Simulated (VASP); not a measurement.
# YSi2Ir2: the relaxed cell at several levels, part 2 of 3

Which functional gives the lattice of YSi2Ir2 as experiment finds it, and is a dearer one worth its cost? The start is a cell from a database of measured crystal structures.

VASP 6.6.1, plane waves and PAW; the level of theory is named at each step.

Still holding for the runs below: This run has no spin polarisation. Its electron count is odd, so without a moment it is a metal by construction. The k-mesh is coarse for a metal.

So far. Step 2 (Relaxation with PBEsol): It ends with forces under 0.001 eV/Å and a pressure of 0.05 GPa. The volume lies -0.5 % from that of the database's start, which holds the thermal and zero-point expansion of its experiment. The conventional cell has a = 4.041 and c = 9.903 Å.

The database entry behind the starting cell differs from later determinations by our own check (c about 0.9 % long), so it need not match the best structure at ambient conditions.

## 3. Relaxation with LDA

This step: LDA; plane waves and PAW (Y_sv, Si, Ir) (VASP 6.6.1).

LDA, the lowest rung, knows the local density alone.

INCAR

```
SYSTEM = YSi2Ir2
PREC = Accurate
ENCUT = 520
EDIFF = 1E-06
NELM = 100
ISMEAR = -1
SIGMA = 0.05
LREAL = .FALSE.
ALGO = Normal
GGA = CA
NBANDS = 24
LASPH = .TRUE.
LORBIT = 11
LWAVE = .FALSE.
LCHARG = .FALSE.
KPAR = 2
IBRION = 2
NSW = 60
ISIF = 3
EDIFFG = -0.01
```

POSCAR

```
YSi2Ir2
1.0
    0.0000000000     -4.0500000000      0.0000000000
   -4.0500000000      0.0000000000      0.0000000000
    2.0250000000     -2.0250000000     -4.9525000000
Y Si Ir
1 2 2
Direct
    0.0000000000      0.0000000000      0.0000000000
    0.3750000000      0.6250000000      0.2500000000
    0.6250000000      0.3750000000      0.7500000000
    0.7500000000      0.7500000000      0.5000000000
    0.2500000000      0.2500000000      0.5000000000
```

KPOINTS

```
Automatic mesh
0
Gamma
6 6 6
0 0 0
```

Potentials, in the order of the species: Y_sv, Si and Ir (PBE family, release 64).

On the command line:

```bash
mpirun -np 2 vasp_std
```

The log of the run:

```text
[banner, memory and clock lines left out]
running    2 mpi-ranks, on    1 nodes
 distrk:  each k-point on    1 cores,    2 groups
 distr:  one band on    1 cores,    1 groups

 POSCAR found type information on POSCAR Y SiIr
 POSCAR found :  3 types and       5 ions
 [... a notice as in an earlier step ...]

 LDA part: xc-table for (Slater(with rela. corr.)+CA(PZ))
 , standard interpolation
 POSCAR, INCAR and KPOINTS ok, starting setup
 FFT: planning ... GRIDC
 FFT: planning ... GRID_SOFT
 FFT: planning ... GRID
 WAVECAR not read
 entering main loop
       N       E                     dE             d eps       ncg     rms          rms(c)
DAV:   1     0.261212202484E+03    0.26121E+03   -0.16880E+04  1440   0.147E+03
DAV:   2    -0.260456163994E+02   -0.28726E+03   -0.27437E+03  1448   0.391E+02
DAV:   3    -0.470344044609E+02   -0.20989E+02   -0.20606E+02  2104   0.892E+01
DAV:   4    -0.477941604491E+02   -0.75976E+00   -0.75840E+00  2192   0.184E+01
DAV:   5    -0.478180207928E+02   -0.23860E-01   -0.23854E-01  2064   0.247E+00    0.388E+01
DAV:   6    -0.456294940505E+02    0.21885E+01   -0.93639E+00  2352   0.256E+01    0.191E+01
DAV:   7    -0.452950853999E+02    0.33441E+00   -0.21990E+00  2328   0.103E+01    0.124E+01
DAV:   8    -0.452078310406E+02    0.87254E-01   -0.58511E-01  2240   0.668E+00    0.252E+00
DAV:   9    -0.451981657197E+02    0.96653E-02   -0.59852E-02  1968   0.169E+00    0.471E-01
DAV:  10    -0.451978315151E+02    0.33420E-03   -0.55181E-03  2216   0.606E-01    0.149E-01
DAV:  11    -0.451977837658E+02    0.47749E-04   -0.40543E-04  2176   0.146E-01    0.702E-02
DAV:  12    -0.451977802225E+02    0.35433E-05   -0.37425E-05  2072   0.532E-02    0.175E-02
DAV:  13    -0.451977798040E+02    0.41852E-06   -0.50630E-06  1904   0.154E-02
   1 F= -.45197780E+02 E0= -.45191211E+02  d E =-.451978E+02
 curvature:   0.00 expect dE= 0.000E+00 dE for cont linesearch  0.000E+00
 trial: gam= 0.00000 g(F)=  0.650E-01 g(S)=  0.240E-01 ort = 0.000E+00 (trialstep = 0.100E+01)
 search vector abs. value=  0.890E-01
 bond charge predicted
       N       E                     dE             d eps       ncg     rms          rms(c)
DAV:   1    -0.453980877630E+02   -0.20031E+00   -0.48697E+00  1768   0.212E+01    0.407E+00
DAV:   2    -0.452599497756E+02    0.13814E+00   -0.87539E-01  2080   0.883E+00    0.108E+00
DAV:   3    -0.452367941578E+02    0.23156E-01   -0.77975E-02  2416   0.225E+00    0.767E-01
DAV:   4    -0.452329754134E+02    0.38187E-02   -0.29955E-02  2432   0.858E-01    0.731E-01
DAV:   5    -0.452341906297E+02   -0.12152E-02   -0.30641E-03  1896   0.346E-01    0.291E-01
DAV:   6    -0.452344438679E+02   -0.25324E-03   -0.29270E-03  2760   0.200E-01    0.847E-02
DAV:   7    -0.452344219124E+02    0.21955E-04   -0.14892E-04  1792   0.887E-02    0.569E-02
DAV:   8    -0.452344673291E+02   -0.45417E-04   -0.30048E-05  1920   0.429E-02    0.168E-02
DAV:   9    -0.452344664559E+02    0.87321E-06   -0.11612E-05  2248   0.135E-02    0.103E-02
DAV:  10    -0.452344664498E+02    0.61054E-08   -0.28457E-07  1304   0.384E-03
   2 F= -.45234466E+02 E0= -.45227264E+02  d E =-.366866E-01
[...]
3 F= -.45235996E+02 E0= -.45228954E+02  d E =-.382165E-01
[...]
4 F= -.45228360E+02 E0= -.45220547E+02  d E =0.763640E-02
 trial-energy change:    0.007636  1 .order    0.007383   -0.020930    0.035696
 step:   0.3516(harm=  0.3576)  dis= 0.00754  next Energy=   -45.239787 (dE=-0.379E-02)
 bond charge predicted
       N       E                     dE             d eps       ncg     rms          rms(c)
DAV:   1    -0.452573405898E+02   -0.28981E-01   -0.62903E-01  1496   0.721E+00    0.149E+00
DAV:   2    -0.452436042427E+02    0.13736E-01   -0.92515E-02  2208   0.273E+00    0.384E-01
DAV:   3    -0.452403324339E+02    0.32718E-02   -0.11132E-02  2304   0.803E-01    0.260E-01
DAV:   4    -0.452396382041E+02    0.69423E-03   -0.46754E-03  2512   0.384E-01    0.209E-01
DAV:   5    -0.452396939787E+02   -0.55775E-04   -0.16598E-04  1800   0.779E-02    0.160E-01
DAV:   6    -0.452397868302E+02   -0.92851E-04   -0.31959E-04  2632   0.651E-02    0.653E-02
DAV:   7    -0.452397824936E+02    0.43366E-05   -0.16218E-05  1904   0.225E-02    0.229E-02
DAV:   8    -0.452397830471E+02   -0.55352E-06   -0.16222E-06  1648   0.618E-03
   5 F= -.45239783E+02 E0= -.45232483E+02  d E =-.378675E-02
 curvature:  -0.22 expect dE=-0.910E-05 dE for cont linesearch -0.124E-06
 trial: gam=-0.00233 g(F)=  0.527E-05 g(S)=  0.359E-04 ort =-0.122E-03 (trialstep = 0.844E+00)
 search vector abs. value=  0.419E-04
 reached required accuracy - stopping structural energy minimisation
```

Elapsed: 2.7 min, on 2 MPI ranks of Intel Xeon Platinum 8488C (Sapphire Rapids), shared host; peak memory 0.43 GiB.

Parts of OUTCAR (step 3):

```text
The static configuration has the point symmetry D_4h.

 Found     30 irreducible k-points:

   NELECT =      37.0000    total number of electrons

 E-fermi :   8.4117

 k-point     1 :       0.0000    0.0000    0.0000
  band No.  band energies     occupation
    ...
     15       6.2167      2.00000
     16       7.2498      2.00000
     17       7.2498      2.00000
     18       7.3234      2.00000
     19       7.7128      2.00000
     20       9.1455      0.00000
     21      10.7496      0.00000
     22      10.7496      0.00000
     23      11.0084      0.00000
     24      12.0257      0.00000

 k-point     2 :       0.1667    0.0000   -0.0000
  band No.  band energies     occupation
    ...
     15       6.4861      2.00000
     16       6.7753      2.00000
     17       6.9570      2.00000
     18       7.0658      2.00000
     19       7.8077      1.99999
     20       9.2480      0.00000
     21       9.7667      0.00000
     22      10.4036      0.00000
     23      12.6086      0.00000
     24      12.6746      0.00000

  Total        0.0318686      0.0318686     -0.0410759      0.0000000     -0.0000000      0.0000000
  in kB        0.6392084      0.6392084     -0.8238859      0.0000000     -0.0000000      0.0000000
  external PRESSURE =       0.1515103 kB  Pullay stress =       0.0000000 kB

  energy-cutoff  :      520.00
  volume of cell :       79.88
      direct lattice vectors                 reciprocal lattice vectors
    -0.000000000 -4.025517104 -0.000000000    -0.000000000 -0.248415290  0.101433769
    -4.025517104  0.000000000 -0.000000000    -0.248415290  0.000000000 -0.101433769
     2.012758552 -2.012758552 -4.929324887     0.000000000  0.000000000 -0.202867537

 POSITION                                       TOTAL-FORCE (eV/Angst)
 -----------------------------------------------------------------------------------
     -0.00000     -0.00000     -0.00000        -0.000000     -0.000000      0.000000
     -2.01276     -2.01276     -1.19177        -0.000000      0.000000     -0.007389
      0.00000     -4.02552     -3.73755         0.000000     -0.000000      0.007389
     -2.01276     -4.02552     -2.46466         0.000000      0.000000      0.000000
      0.00000     -2.01276     -2.46466        -0.000000     -0.000000      0.000000
 -----------------------------------------------------------------------------------
    total drift:                               -0.000000     -0.000000     -0.000000

  FREE ENERGIE OF THE ION-ELECTRON SYSTEM (eV)
  ---------------------------------------------------
  free  energy   TOTEN  =       -45.2397830471 eV

  energy  without entropy=      -45.2251829189  energy(sigma->0) =      -45.23248298

 total charge
# of ion       s       p       d       f       tot
--------------------------------------------------
    1        2.173   6.381   1.054   0.050   9.659
    2        0.732   0.943   0.000   0.000   1.675
    3        0.732   0.943   0.000   0.000   1.675
    4        0.676   0.740   7.263   0.000   8.679
    5        0.676   0.740   7.263   0.000   8.679
--------------------------------------------------
tot          4.989   9.748  15.581   0.050  30.368

[... 8 parts as in an earlier step ...]

[... 5 further parts left out ...]
```

CONTCAR:

```
YSi2Ir2
   1.00000000000000
    -0.0000000000000000   -4.0255171044614890   -0.0000000000000000
    -4.0255171044614890    0.0000000000000000   -0.0000000000000000
     2.0127585522307445   -2.0127585522307445   -4.9293248872478541
  Y               Si              Ir
     1     2     2
Direct
     0.0000000000000000    0.0000000000000000    0.0000000000000000
     0.3791138274203811    0.6208861725796188    0.2417723451592376
     0.6208861725796188    0.3791138274203811    0.7582276548407623
     0.7500000000000000    0.7500000000000000    0.5000000000000000
     0.2500000000000000    0.2500000000000000    0.5000000000000000
```

The PAW data sets were made with PBE, though LDA sets exist; this is a small mismatch.

The steps of the relaxation:

| step | energy less that of the first step (eV) | largest force (eV/Å) | pressure (GPa) | volume (Å³) |
| --- | --- | --- | --- | --- |
| 1 | 0.0000 | 0.8207 | -1.78 | 81.23 |
| 2 | -0.0367 | 0.1201 | 2.15 | 79.13 |
| 3 | -0.0382 | 0.2486 | 1.46 | 79.47 |
| 4 | -0.0306 | 0.4435 | -2.38 | 80.61 |
| 5 | -0.0420 | 0.0074 | 0.02 | 79.88 |

| conventional cell, symmetrised | before | after | change |
| --- | --- | --- | --- |
| a (Å) | 4.050 | 4.026 | -0.6 % |
| b (Å) | 4.050 | 4.026 | -0.6 % |
| c (Å) | 9.905 | 9.859 | -0.5 % |
| volume (Å³/atom) | 16.25 | 15.98 | -1.7 % |

The atoms that moved most (Å, as changes of fractional coordinates times the final cell):

| atom | dx | dy | dz | length |
| --- | --- | --- | --- | --- |
| Si3 | 0.000 | 0.000 | -0.041 | 0.041 |
| Si2 | 0.000 | 0.000 | 0.041 | 0.041 |

The relaxed structure:

```
Y Si Ir
1.0
     0.00000   -4.02552    0.00000
    -4.02552    0.00000    0.00000
     2.01276   -2.01276   -4.92932
Y Si Ir
1 2 2
Direct
  0.00000 0.00000 0.00000
  0.37911 0.62089 0.24177
  0.62089 0.37911 0.75823
  0.75000 0.75000 0.50000
  0.25000 0.25000 0.50000
```

Numbers from this step:

```yaml
free_energy_toten: -45.24 eV
energy_at_zero_smearing: -45.23 eV
fermi_energy: 8.412 eV
pressure: 0.01515 GPa
scf_cycles_over_all_ionic_steps: 48
```

It ends at 15.98 Å³/atom, -1.7 % from the start, with 0.02 GPa left. The conventional cell has a = 4.026 and c = 9.859 Å.

## 4. Relaxation with PBE

This step: PBE; plane waves and PAW (Y_sv, Si, Ir) (VASP 6.6.1).

PBE, the usual starting point, adds the gradient of the density.

INCAR: that of step 3 with these lines changed.

```diff
@@ -9,3 +9,3 @@
 ALGO = Normal
-GGA = CA
+GGA = PE
 NBANDS = 24
```

POSCAR is that of step 3.

KPOINTS is that of step 3.

On the command line:

```bash
mpirun -np 2 vasp_std
```

The log of the run:

```text
[banner, memory and clock lines left out]
running    2 mpi-ranks, on    1 nodes
[...]
LDA part: xc-table for (Slater+PW92), standard interpolation
 POSCAR, INCAR and KPOINTS ok, starting setup
[...]
entering main loop
       N       E                     dE             d eps       ncg     rms          rms(c)
DAV:   1     0.265631455861E+03    0.26563E+03   -0.16905E+04  1440   0.147E+03
DAV:   2    -0.211810007110E+02   -0.28681E+03   -0.27393E+03  1448   0.391E+02
DAV:   3    -0.418833667159E+02   -0.20702E+02   -0.20326E+02  2104   0.890E+01
DAV:   4    -0.426249551387E+02   -0.74159E+00   -0.74031E+00  2200   0.182E+01
[...]
DAV:  11    -0.403696734088E+02    0.43285E-04   -0.48771E-04  2216   0.166E-01    0.974E-02
DAV:  12    -0.403696767956E+02   -0.33869E-05   -0.46363E-05  2024   0.537E-02    0.213E-02
DAV:  13    -0.403696759374E+02    0.85819E-06   -0.57546E-06  1960   0.173E-02
   1 F= -.40369676E+02 E0= -.40363281E+02  d E =-.403697E+02
[... from here on, the cycles between the ionic steps are left out ...]
   2 F= -.40223866E+02 E0= -.40215930E+02  d E =0.145810E+00
   3 F= -.40434776E+02 E0= -.40427925E+02  d E =-.650997E-01
   4 F= -.40434811E+02 E0= -.40427971E+02  d E =-.651347E-01
   5 F= -.40442150E+02 E0= -.40435030E+02  d E =-.733907E-02
   6 F= -.40442183E+02 E0= -.40435039E+02  d E =-.737273E-02
[...]
reached required accuracy - stopping structural energy minimisation
```

Run time: 3.5 min. Hardware: 2 MPI ranks; peak memory 0.49 GiB.

Parts of OUTCAR (step 4):

```text
  Total        0.0343241      0.0343241     -0.0272513      0.0000000     -0.0000000      0.0000000
  in kB        0.6620541      0.6620541     -0.5256324      0.0000000     -0.0000000      0.0000000
  external PRESSURE =       0.2661586 kB  Pullay stress =       0.0000000 kB

 POSITION                                       TOTAL-FORCE (eV/Angst)
 -----------------------------------------------------------------------------------
      0.00000     -0.00000      0.00000         0.000000     -0.000000      0.000000
     -2.03988     -2.03988     -1.21156         0.000000     -0.000000      0.005509
      0.00000     -4.07975     -3.77898         0.000000     -0.000000     -0.005509
     -2.03988     -4.07975     -2.49527         0.000000     -0.000000      0.000000
      0.00000     -2.03988     -2.49527        -0.000000      0.000000     -0.000000
 -----------------------------------------------------------------------------------
    total drift:                               -0.000000     -0.000000     -0.000000

  FREE ENERGIE OF THE ION-ELECTRON SYSTEM (eV)
  ---------------------------------------------------
  free  energy   TOTEN  =       -40.4421834098 eV

  energy  without entropy=      -40.4278947347  energy(sigma->0) =      -40.43503907

[... 2 parts as in an earlier step ...]

[... 2 further parts left out ...]
[key lines of the parts left out:]
E-fermi :   8.2340
```

Relaxation path:

```
step  energy less that of the first step (eV)  largest force (eV/Å)  pressure (GPa)  volume (Å³)
   1                                   0.0000                1.0955            5.99        81.23
   2                                   0.1458                0.8635          -11.02        88.59
   3                                  -0.0651                0.3175           -0.92        83.74
   4                                  -0.0651                0.3334           -0.78        83.68
   5                                  -0.0725                0.0281           -0.02        83.11
   6                                  -0.0725                0.0055            0.03        83.06
```

```
conventional cell, symmetrised  before  after  change
                         a (Å)   4.050  4.080  +0.7 %
                         b (Å)   4.050  4.080  +0.7 %
                         c (Å)   9.905  9.981  +0.8 %
              volume (Å³/atom)   16.25  16.61  +2.3 %
```

The atoms that moved most (Å, as changes of fractional coordinates times the final cell):

```csv
atom,dx,dy,dz,length
Si2,0.000,0.000,0.036,0.036
Si3,0.000,0.000,-0.036,0.036
```

The relaxed structure:

```xyz
5
Lattice="0.0000 -4.0798 0.0000 -4.0798 0.0000 0.0000 2.0399 -2.0399 -4.9905" Properties=species:S:1:pos:R:3 pbc="T T T"
Y     0.0000    0.0000    0.0000
Si   -2.0399   -2.0399   -1.2116
Si    0.0000   -4.0798   -3.7790
Ir   -2.0399   -4.0798   -2.4953
Ir    0.0000   -2.0399   -2.4953
```

It ends at 16.61 Å³/atom, +2.3 % from the start, with 0.03 GPa left. The conventional cell has a = 4.080 and c = 9.981 Å.

## 5. Relaxation with r2SCAN

This step: r2SCAN; plane waves and PAW (Y_sv, Si, Ir) (VASP 6.6.1).

r2SCAN adds the kinetic-energy density, costs more than a GGA and is run with LASPH.

INCAR: that of step 4 with these lines changed.

```diff
@@ -9,5 +9,5 @@
 ALGO = Normal
-GGA = PE
+METAGGA = R2SCAN
+LASPH = .TRUE.
 NBANDS = 24
-LASPH = .TRUE.
 LORBIT = 11
```

POSCAR is that of step 4.

KPOINTS is that of step 4.

On the command line:

```bash
mpirun -np 2 vasp_std
```

The log of the run:

```text
[banner, memory and clock lines left out]
running    2 mpi-ranks, on    1 nodes
[...]
[... a notice as in an earlier step ...]

 LDA part: xc-table for (None), standard interpolation
 POSCAR, INCAR and KPOINTS ok, starting setup
[...]
entering main loop
       N       E                     dE             d eps       ncg     rms          rms(c)
DAV:   1     0.157777472003E+03    0.15778E+03   -0.17460E+04  1440   0.152E+03
DAV:   2    -0.136161648229E+03   -0.29394E+03   -0.28087E+03  1448   0.399E+02
DAV:   3    -0.157370213007E+03   -0.21209E+02   -0.20809E+02  2096   0.915E+01
DAV:   4    -0.158223893594E+03   -0.85368E+00   -0.85118E+00  2280   0.190E+01
[...]
DAV:  13    -0.148496846080E+03   -0.22511E-05   -0.12847E-05  2184   0.226E-02    0.335E-02
DAV:  14    -0.148496847479E+03   -0.13987E-05   -0.45274E-06  1808   0.199E-02    0.468E-03
DAV:  15    -0.148496847643E+03   -0.16451E-06   -0.48210E-07  1208   0.510E-03
   1 F= -.14849685E+03 E0= -.14849116E+03  d E =-.148497E+03
[... from here on, the cycles between the ionic steps are left out ...]
   2 F= -.14843379E+03 E0= -.14842733E+03  d E =0.630534E-01
   3 F= -.14852463E+03 E0= -.14851869E+03  d E =-.277830E-01
   4 F= -.14853057E+03 E0= -.14852443E+03  d E =-.593858E-02
   5 F= -.14853057E+03 E0= -.14852444E+03  d E =-.594097E-02
   6 F= -.14853057E+03 E0= -.14852444E+03  d E =-.593808E-02
   7 F= -.14853059E+03 E0= -.14852446E+03  d E =-.208481E-04
   8 F= -.14853059E+03 E0= -.14852446E+03  d E =-.235361E-04
   9 F= -.14853059E+03 E0= -.14852446E+03  d E =-.227415E-04
[...]
reached required accuracy - stopping structural energy minimisation
```

It took 13 min on 2 MPI ranks; peak memory 0.52 GiB.

From OUTCAR (step 5):

```text
  Total        0.0129151      0.0129151     -0.0091190      0.0000000      0.0000000      0.0000000
  in kB        0.2519324      0.2519324     -0.1778832      0.0000000      0.0000000      0.0000000
  external PRESSURE =       0.1086605 kB  Pullay stress =       0.0000000 kB

 POSITION                                       TOTAL-FORCE (eV/Angst)
 -----------------------------------------------------------------------------------
     -0.00000     -0.00000     -0.00000         0.000000      0.000000      0.000000
     -2.03389     -2.03389     -1.21232         0.000000     -0.000000      0.008119
      0.00000     -4.06777     -3.75145        -0.000000      0.000000     -0.008119
     -2.03389     -4.06777     -2.48188        -0.000000     -0.000000      0.000000
      0.00000     -2.03389     -2.48188         0.000000      0.000000      0.000000
 -----------------------------------------------------------------------------------
    total drift:                               -0.000000     -0.000000      0.000000

  FREE ENERGIE OF THE ION-ELECTRON SYSTEM (eV)
  ---------------------------------------------------
  free  energy   TOTEN  =      -148.5305914309 eV

  energy  without entropy=     -148.5183283841  energy(sigma->0) =     -148.52445991

[... 2 parts as in an earlier step ...]

[... 2 further parts left out ...]
[key lines of the parts left out:]
E-fermi :   8.3853
```

Step by step:

| step | energy less that of the first step (eV) | largest force (eV/Å) | pressure (GPa) | volume (Å³) |
| --- | --- | --- | --- | --- |
| 1 | 0.0000 | 0.8216 | 3.57 | 81.23 |
| 2 | 0.0631 | 0.6126 | -8.01 | 85.57 |
| 3 | -0.0278 | 0.2814 | -0.90 | 82.73 |
| 4 | -0.0337 | 0.0135 | -0.03 | 82.14 |
| 5 | -0.0337 | 0.0068 | -0.03 | 82.15 |
| 6 | -0.0337 | 0.0006 | -0.05 | 82.16 |
| 7 | -0.0337 | 0.0126 | 0.04 | 82.12 |
| 8 | -0.0337 | 0.0104 | 0.03 | 82.13 |
| 9 | -0.0337 | 0.0081 | 0.01 | 82.13 |

```
conventional cell, symmetrised  before  after  change
                         a (Å)   4.050  4.068  +0.4 %
                         b (Å)   4.050  4.068  +0.4 %
                         c (Å)   9.905  9.928  +0.2 %
              volume (Å³/atom)   16.25  16.43  +1.1 %
```

The atoms that moved most (Å, as changes of fractional coordinates times the final cell):

```
atom     dx     dy      dz  length
 Si2  0.000  0.000   0.029   0.029
 Si3  0.000  0.000  -0.029   0.029
```

Final coordinates:

```
Y Si Ir
1.0
     0.00000   -4.06777    0.00000
    -4.06777    0.00000    0.00000
     2.03389   -2.03389   -4.96376
Y Si Ir
1 2 2
Direct
  0.00000 0.00000 0.00000
  0.37788 0.62212 0.24423
  0.62212 0.37788 0.75577
  0.75000 0.75000 0.50000
  0.25000 0.25000 0.50000
```

It ends at 16.43 Å³/atom, +1.1 % from the start, with 0.01 GPa left. The conventional cell has a = 4.068 and c = 9.928 Å.

(Part 2 of 3 ends here.)

[Lines on the potential files, build, host, timing and source positions are cut from VASP's logs without a mark.]

[Logs are printed without paths, hosts, clocks, repeated set-up lines and the standing remarks that a program may print on its own settings, such as how far it seeks lower states.]

[Hosts, paths, dates, database ids (printed as entryN), source tags and the programs' standing remarks are cut or masked in the printed files.]

[A measured line is paired with the nearest computed mode of its activity, which favours agreement.]

[In band tables of VASP the shares of atoms and orbitals are scaled to a sum of 1 inside the atoms' spheres.]
